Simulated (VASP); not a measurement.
# TlAu3 (Pm-3m) in VASP: single point with r2SCAN

Aim: the single point of TlAu3 with r2SCAN.

Program: VASP 6.6.1. These are calculated values, not measurements. Logs are shortened: lines on timing, memory, paths and dates and some standing lists are left out, and cuts for length are marked.

### 1 Starting point

Symmetry: Pm-3m, No. 221, cubic system. The conventional cell has a = 4.326 Å, b = 4.326 Å, c = 4.326 Å, α = 90.00°, β = 90.00°, γ = 90.00°. Tl (site symmetry m-3m) has 12 Au at 3.06 Å as nearest neighbours. Au (site symmetry 4/mmm) has 4 Tl at 3.06 Å and 8 Au at 3.06 Å as nearest neighbours.

The cell comes from a database or a generator and needn't be the stable form of this composition.

### 2 Single point, r2SCAN

File POSCAR:

```
TlAu3
1.0
    4.3260750000      0.0000000000      0.0000000000
    0.0000000000      4.3260750000      0.0000000000
    0.0000000000      0.0000000000      4.3260750000
Tl Au
1 3
Direct
    0.0000000000      0.0000000000      0.0000000000
    0.0000000000      0.5000000000      0.5000000000
    0.5000000000      0.0000000000      0.5000000000
    0.5000000000      0.5000000000      0.0000000000
```

File INCAR.step1:

```
ALGO     = Normal         # electronic algorithm
EDIFF    = 1E-4           # SCF threshold, eV
ENCUT    = 520            # plane-wave cutoff, eV
GGA      = PE             # functional
ISMEAR   = 0              # smearing method
LASPH    = T              # aspherical terms in the spheres
LCHARG   = F              # write CHGCAR
LREAL    = F              # projectors in reciprocal space
LWAVE    = T              # write WAVECAR
NBANDS   = 31             # bands
NELM     = 60             # most SCF steps
PREC     = Accurate       # precision mode
SIGMA    = 0.15           # smearing width, eV
```

File INCAR.step2:

```
ALGO     = Normal         # electronic algorithm
EDIFF    = 1E-6           # SCF threshold, eV
ENCUT    = 520            # plane-wave cutoff, eV
ISIF     = 2              # what is computed and relaxed
ISMEAR   = 0              # smearing method
ISTART   = 1            
LASPH    = T              # aspherical terms in the spheres
LCHARG   = F              # write CHGCAR
LMIXTAU  = T            
LREAL    = F              # projectors in reciprocal space
LWAVE    = F              # write WAVECAR
METAGGA  = R2SCAN         # meta-GGA
NBANDS   = 31             # bands
NELM     = 60             # most SCF steps
PREC     = Accurate       # precision mode
SIGMA    = 0.15           # smearing width, eV
```

File KPOINTS:

```
k-points
0
Gamma
  6 6 6
```

Potentials or basis: VASP PAW PBE potentials, release 64 (Tl_d, Au).

Run with:

```
$ cat potpaw_PBE.64/Tl_d/POTCAR potpaw_PBE.64/Au/POTCAR > POTCAR
$ cp INCAR.step1 INCAR
$ mpirun -np 1 vasp_std > vasp.out
$ cp INCAR.step2 INCAR
$ mpirun -np 1 vasp_std > vasp.out
```

OUTCAR:

```text
EDIFF = 1E-6
   ENCUT = 520
   ISIF = 2
   ISMEAR = 0
   ISTART = 1
   LASPH = T
   LREAL = F
   METAGGA = R2SCAN
   NELM = 60
   PREC = Accurate

 ion  position               nearest neighbor table
   1  0.000  0.000  0.000-   2 3.06   3 3.06   4 3.06   2 3.06   3 3.06   2 3.06   4 3.06   2 3.06
                             3 3.06   4 3.06   3 3.06   4 3.06
   2  0.000  0.500  0.500-   1 3.06   3 3.06   4 3.06   1 3.06   4 3.06   1 3.06   3 3.06   1 3.06
                             3 3.06   4 3.06   4 3.06   3 3.06
   3  0.500  0.000  0.500-   1 3.06   2 3.06   4 3.06   1 3.06   4 3.06   2 3.06   4 3.06   4 3.06
                             1 3.06   2 3.06   1 3.06   2 3.06
   4  0.500  0.500  0.000-   1 3.06   2 3.06   3 3.06   2 3.06   3 3.06   1 3.06   3 3.06   3 3.06
                             1 3.06   2 3.06   2 3.06   1 3.06

  LATTYP: Found a simple cubic cell.
 ALAT       =     4.3260750000

  Lattice vectors:

 A1 = (   4.3260750000,   0.0000000000,   0.0000000000)
 A2 = (   0.0000000000,   4.3260750000,   0.0000000000)
 A3 = (   0.0000000000,   0.0000000000,   4.3260750000)

Analysis of symmetry for initial positions (statically):
=====================================================================
 Subroutine PRICEL returns:
 Original cell was already a primitive cell.

 Routine SETGRP: Setting up the symmetry group for a
 simple cubic supercell.

 Subroutine GETGRP returns: Found 48 space group operations
 (whereof 48 operations were pure point group operations)
 out of a pool of 48 trial point group operations.

The static configuration has the point symmetry O_h .

Analysis of symmetry for dynamics (positions and initial velocities):
=====================================================================
 Subroutine PRICEL returns:
 Original cell was already a primitive cell.

 Routine SETGRP: Setting up the symmetry group for a
 simple cubic supercell.

 Subroutine GETGRP returns: Found 48 space group operations
 (whereof 48 operations were pure point group operations)
 out of a pool of 48 trial point group operations.

The dynamic configuration has the point symmetry O_h .

 Subroutine INISYM returns: Found 48 space group operations
 (whereof 48 operations are pure point group operations),
 and found     1 'primitive' translations

----------------------------------------------------------------------------------------

                                     Primitive cell

  volume of cell :      80.9622

  direct lattice vectors                    reciprocal lattice vectors
     4.326075000  0.000000000  0.000000000     0.231156418  0.000000000  0.000000000
     0.000000000  4.326075000  0.000000000     0.000000000  0.231156418  0.000000000
     0.000000000  0.000000000  4.326075000     0.000000000  0.000000000  0.231156418

  length of vectors
     4.326075000  4.326075000  4.326075000     0.231156418  0.231156418  0.231156418

  position of ions in fractional coordinates (direct lattice)
     0.000000000  0.000000000  0.000000000
     0.000000000  0.500000000  0.500000000
     0.500000000  0.000000000  0.500000000
     0.500000000  0.500000000  0.000000000

  ion indices of the primitive-cell ions
   primitive index   ion index
                 1           1
                 2           2
                 3           3
                 4           4

----------------------------------------------------------------------------------------

 KPOINTS: k-points

Automatic generation of k-mesh.
 Grid dimensions read from file:
 generate k-points for:    6    6    6

 Generating k-lattice:

  Cartesian coordinates                     Fractional coordinates (reciprocal lattice)
     0.038526070  0.000000000  0.000000000     0.166666667  0.000000000  0.000000000
     0.000000000  0.038526070  0.000000000     0.000000000  0.166666667  0.000000000
     0.000000000  0.000000000  0.038526070     0.000000000  0.000000000  0.166666667

  Length of vectors
     0.038526070  0.038526070  0.038526070

  Shift w.r.t. Gamma in fractional coordinates (k-lattice)
     0.000000000  0.000000000  0.000000000

 Subroutine IBZKPT returns following result:
 ===========================================

 Found     20 irreducible k-points:

 Following reciprocal coordinates:
            Coordinates               Weight
  0.000000  0.000000  0.000000      1.000000
  0.166667  0.000000  0.000000      6.000000
  0.333333  0.000000  0.000000      6.000000
  0.500000  0.000000  0.000000      3.000000
  0.166667  0.166667  0.000000     12.000000
  0.333333  0.166667  0.000000     24.000000
[... 12 lines left out ...]
  0.500000  0.500000  0.333333      6.000000
  0.500000  0.500000  0.500000      1.000000
   k-points           NKPTS =     20   k-points in BZ     NKDIM =     20   number of bands    NBANDS=     31
   number of dos      NEDOS =    301   number of ions     NIONS =      4
   total plane-waves  NPLWV =  32768
   dimension x,y,z NGX =    32 NGY =   32 NGZ =   32
   dimension x,y,z NGXF=    64 NGYF=   64 NGZF=   64
   ions per type =               1   3
   NGX,Y,Z   is equivalent  to a cutoff of  12.30, 12.30, 12.30 a.u.
   NGXF,Y,Z  is equivalent  to a cutoff of  24.59, 24.59, 24.59 a.u.
 SYSTEM =  unknown system
   PREC   = accura    normal or accurate (medium, high low for compatibility)
   ISTART =      1    job   : 0-new  1-cont  2-samecut
   ICHARG =      0    charge: 1-file 2-atom 10-const
   ISPIN  =      1    spin polarized calculation?
   LNONCOLLINEAR =      F non collinear calculations
   LSORBIT =      F    spin-orbit coupling
   LASPH  =      T    aspherical Exc in radial PAW
   ENCUT  =  520.0 eV  38.22 Ry    6.18 a.u.   8.04  8.04  8.04*2*pi/ulx,y,z
   NELM   =     60;   NELMIN=  2; NELMDL=  0     # of ELM steps
   EDIFF  = 0.1E-05   stopping-criterion for ELM
   LREAL  =      F    real-space projection
   EDIFFG = 0.1E-04   stopping-criterion for IOM
   NSW    =      0    number of steps for IOM
   IBRION =     -1    ionic relax: 0-MD 1-quasi-New 2-CG
   NFREE  =      0    steps in history (QN), initial steepest desc. (CG)
   ISIF   =      2    stress and relaxation
   ISYM   =      2    0-nonsym 1-usesym 2-fastsym
   POTIM  = 0.5000    time-step for ionic-motion
   TEBEG  =    0.0;   TEEND  =   0.0 temperature during run
   PSTRESS=    0.0 pullay stress
   NELECT =      46.0000    total number of electrons
   NUPDOWN=      -1.0000    fix difference up-down
   EMIN   =  10.00;   EMAX   =-10.00  energy-range for DOS
   EFERMI =   0.00;   METHOD = LEGACY
   ISMEAR =     0;   SIGMA  =   0.15  broadening in eV -4-tet -1-fermi 0-gaus
   EFERMI_NEDOS =   21; number of points for ismear=-14 and -15
   IALGO  =     38    algorithm
   IMIX   =      4    mixing-type and parameters
     AMIX     =   0.40;   BMIX     =  1.00
     AMIX_MAG =   1.60;   BMIX_MAG =  1.00
  volume/ion in A,a.u.               =      20.24       136.59
  Fermi-wavevector in a.u.,A,eV,Ry     =   1.355918  2.562313 25.014493  1.838513
  Thomas-Fermi vector in A             =   2.482965
   LORBIT       =      0    0 simple, 1 ext, 2 COOP (PROOUT), +10 PAW based schemes
   METAGGA = R2SCAN    functional components
   LHFCALC =     F    Hartree Fock is set to
   AEXX    =    0.0000 exact exchange contribution
   IVDW    =     0    specifies the selected vdW correction
   LEPSILON=     F    determine dielectric tensor
   LRPA    =     F    only Hartree local field effects (RPA)
 non-spin polarized calculation
 Gauss-broadening in eV      SIGMA  =   0.15
  energy-cutoff  :      520.00
  volume of cell :       80.96
 maximum number of plane-waves:      2212
   NGX = 17   NGY = 17   NGZ = 17

 number of electron      45.9999995 magnetization

 Free energy of the ion-electron system (eV)
  ---------------------------------------------------
  ext. energy  EPLUGINS =         0.00000000
  ---------------------------------------------------
  free energy    TOTEN  =      -204.44009391 eV

  energy without entropy =     -204.40404336  energy(sigma->0) =     -204.42206864

 E-fermi :   7.9517     XC(G=0): -12.5772

 val. band max:        7.9275563529   @ k =   0.3333   0.1667   0.0000
 cond. band min:       7.9663765413   @ k =   0.3333   0.1667   0.1667
 fundamental gap:      0.0388201884
 Fermi energy:         7.9517325895

 k-point     1 :       0.0000    0.0000    0.0000
  band No.  band energies     occupation
      1      -4.1825      2.00000
      2      -4.1825      2.00000
      3      -4.1087      2.00000
      4      -4.1087      2.00000
      5      -4.1087      2.00000
      6      -2.1707      2.00000
[... 23 lines left out ...]
     30      15.9990      0.00000
     31      16.9437      0.00000

 k-point     2 :       0.1667    0.0000    0.0000
  band No.  band energies     occupation
      1      -4.1648      2.00000
      2      -4.1456      2.00000
      3      -4.1041      2.00000
      4      -4.0943      2.00000
      5      -4.0943      2.00000
      6      -1.9001      2.00000
[... 23 lines left out ...]
     30      15.8886      0.00000
     31      16.2041      0.00000

 k-point     3 :       0.3333    0.0000    0.0000
  band No.  band energies     occupation
      1      -4.1293      2.00000
      2      -4.0947      2.00000
      3      -4.0728      2.00000
      4      -4.0649      2.00000
      5      -4.0649      2.00000
      6      -1.1223      2.00000
[... 23 lines left out ...]
     30      15.2512      0.00000
     31      17.2956      0.00000

 k-point     4 :       0.5000    0.0000    0.0000
  band No.  band energies     occupation
      1      -4.1116      2.00000
      2      -4.0900      2.00000
      3      -4.0499      2.00000
      4      -4.0499      2.00000
      5      -4.0369      2.00000
      6      -0.3101      2.00000
[... 499 lines left out ...]
     30      19.9173      0.00000
     31      20.6166      0.00000

 k-point    19 :       0.5000    0.5000    0.3333
  band No.  band energies     occupation
      1      -4.1861      2.00000
      2      -4.1573      2.00000
      3      -4.1573      2.00000
      4      -3.9874      2.00000
      5      -3.9560      2.00000
      6      -0.0206      2.00000
[... 23 lines left out ...]
     30      21.1059      0.00000
     31      21.1059      0.00000

 k-point    20 :       0.5000    0.5000    0.5000
  band No.  band energies     occupation
      1      -4.1914      2.00000
      2      -4.1914      2.00000
      3      -4.1914      2.00000
      4      -3.9642      2.00000
      5      -3.9642      2.00000
      6      -0.1394      2.00000
[... 23 lines left out ...]
     30      21.3126      0.00000
     31      21.3126      0.00000

------------------------ aborting loop because EDIFF is reached ----------------------------------------

  FORCE on cell =-STRESS in cart. coord.  units (eV):
  Direction    XX          YY          ZZ          XY          YZ          ZX
  --------------------------------------------------------------------------------------
  -------------------------------------------------------------------------------------
  Total       -1.9054374     -1.9054374     -1.9054374      0.0000000      0.0000000      0.0000000
  in kB      -37.7070999    -37.7070999    -37.7070999      0.0000000      0.0000000      0.0000000
  external PRESSURE =     -37.7070999 kB  Pullay stress =       0.0000000 kB

 VOLUME and BASIS-vectors are now :
 -----------------------------------------------------------------------------
  energy-cutoff  :      520.00
  volume of cell :       80.96
      direct lattice vectors                 reciprocal lattice vectors
     4.326075000  0.000000000  0.000000000     0.231156418  0.000000000  0.000000000
     0.000000000  4.326075000  0.000000000     0.000000000  0.231156418  0.000000000
     0.000000000  0.000000000  4.326075000     0.000000000  0.000000000  0.231156418

 POSITION                                       TOTAL-FORCE (eV/Angst)
 -----------------------------------------------------------------------------------
      0.00000      0.00000      0.00000         0.000000      0.000000      0.000000
      0.00000      2.16304      2.16304         0.000000      0.000000      0.000000
      2.16304      0.00000      2.16304         0.000000      0.000000      0.000000
      2.16304      2.16304      0.00000         0.000000      0.000000      0.000000
 -----------------------------------------------------------------------------------
    total drift:                                0.000000     -0.000000     -0.000000

  FREE ENERGIE OF THE ION-ELECTRON SYSTEM (eV)
  ---------------------------------------------------
  free  energy   TOTEN  =      -204.4400939117 eV

  energy  without entropy=     -204.4040433588  energy(sigma->0) =     -204.42206864
```

It took 57 s on 1 thread of Intel Xeon 6975P-C (Granite Rapids), shared host; peak memory 0.2 GiB.

Results:

```yaml
Free_energy: -204.4401 eV
Pressure: -3.8 GPa
Band_gap_on_the_k_mesh: none (metal or under the smearing width)
```

Levels at points of the mesh, in eV from the Fermi level:
```tsv
k point	band 20	band 21	band 22	band 23	band 24	band 25	band 26	band 27
(0.00, 0.00, 0.00)	-2.21	-2.21	0.08	0.08	0.08	1.17	3.63	3.63
(0.50, 0.00, 0.00)	-3.56	-2.99	-2.21	1.06	3.36	3.96	3.96	4.82
(0.50, 0.50, 0.00)	-3.37	-2.82	-2.65	-1.16	-1.16	5.12	6.40	6.40
(0.50, 0.50, 0.50)	-2.49	-1.80	-1.80	-1.80	-0.89	-0.48	1.20	1.20
```

Caveat: the PAW data sets were made with another functional, which shifts forces and pressure a little.
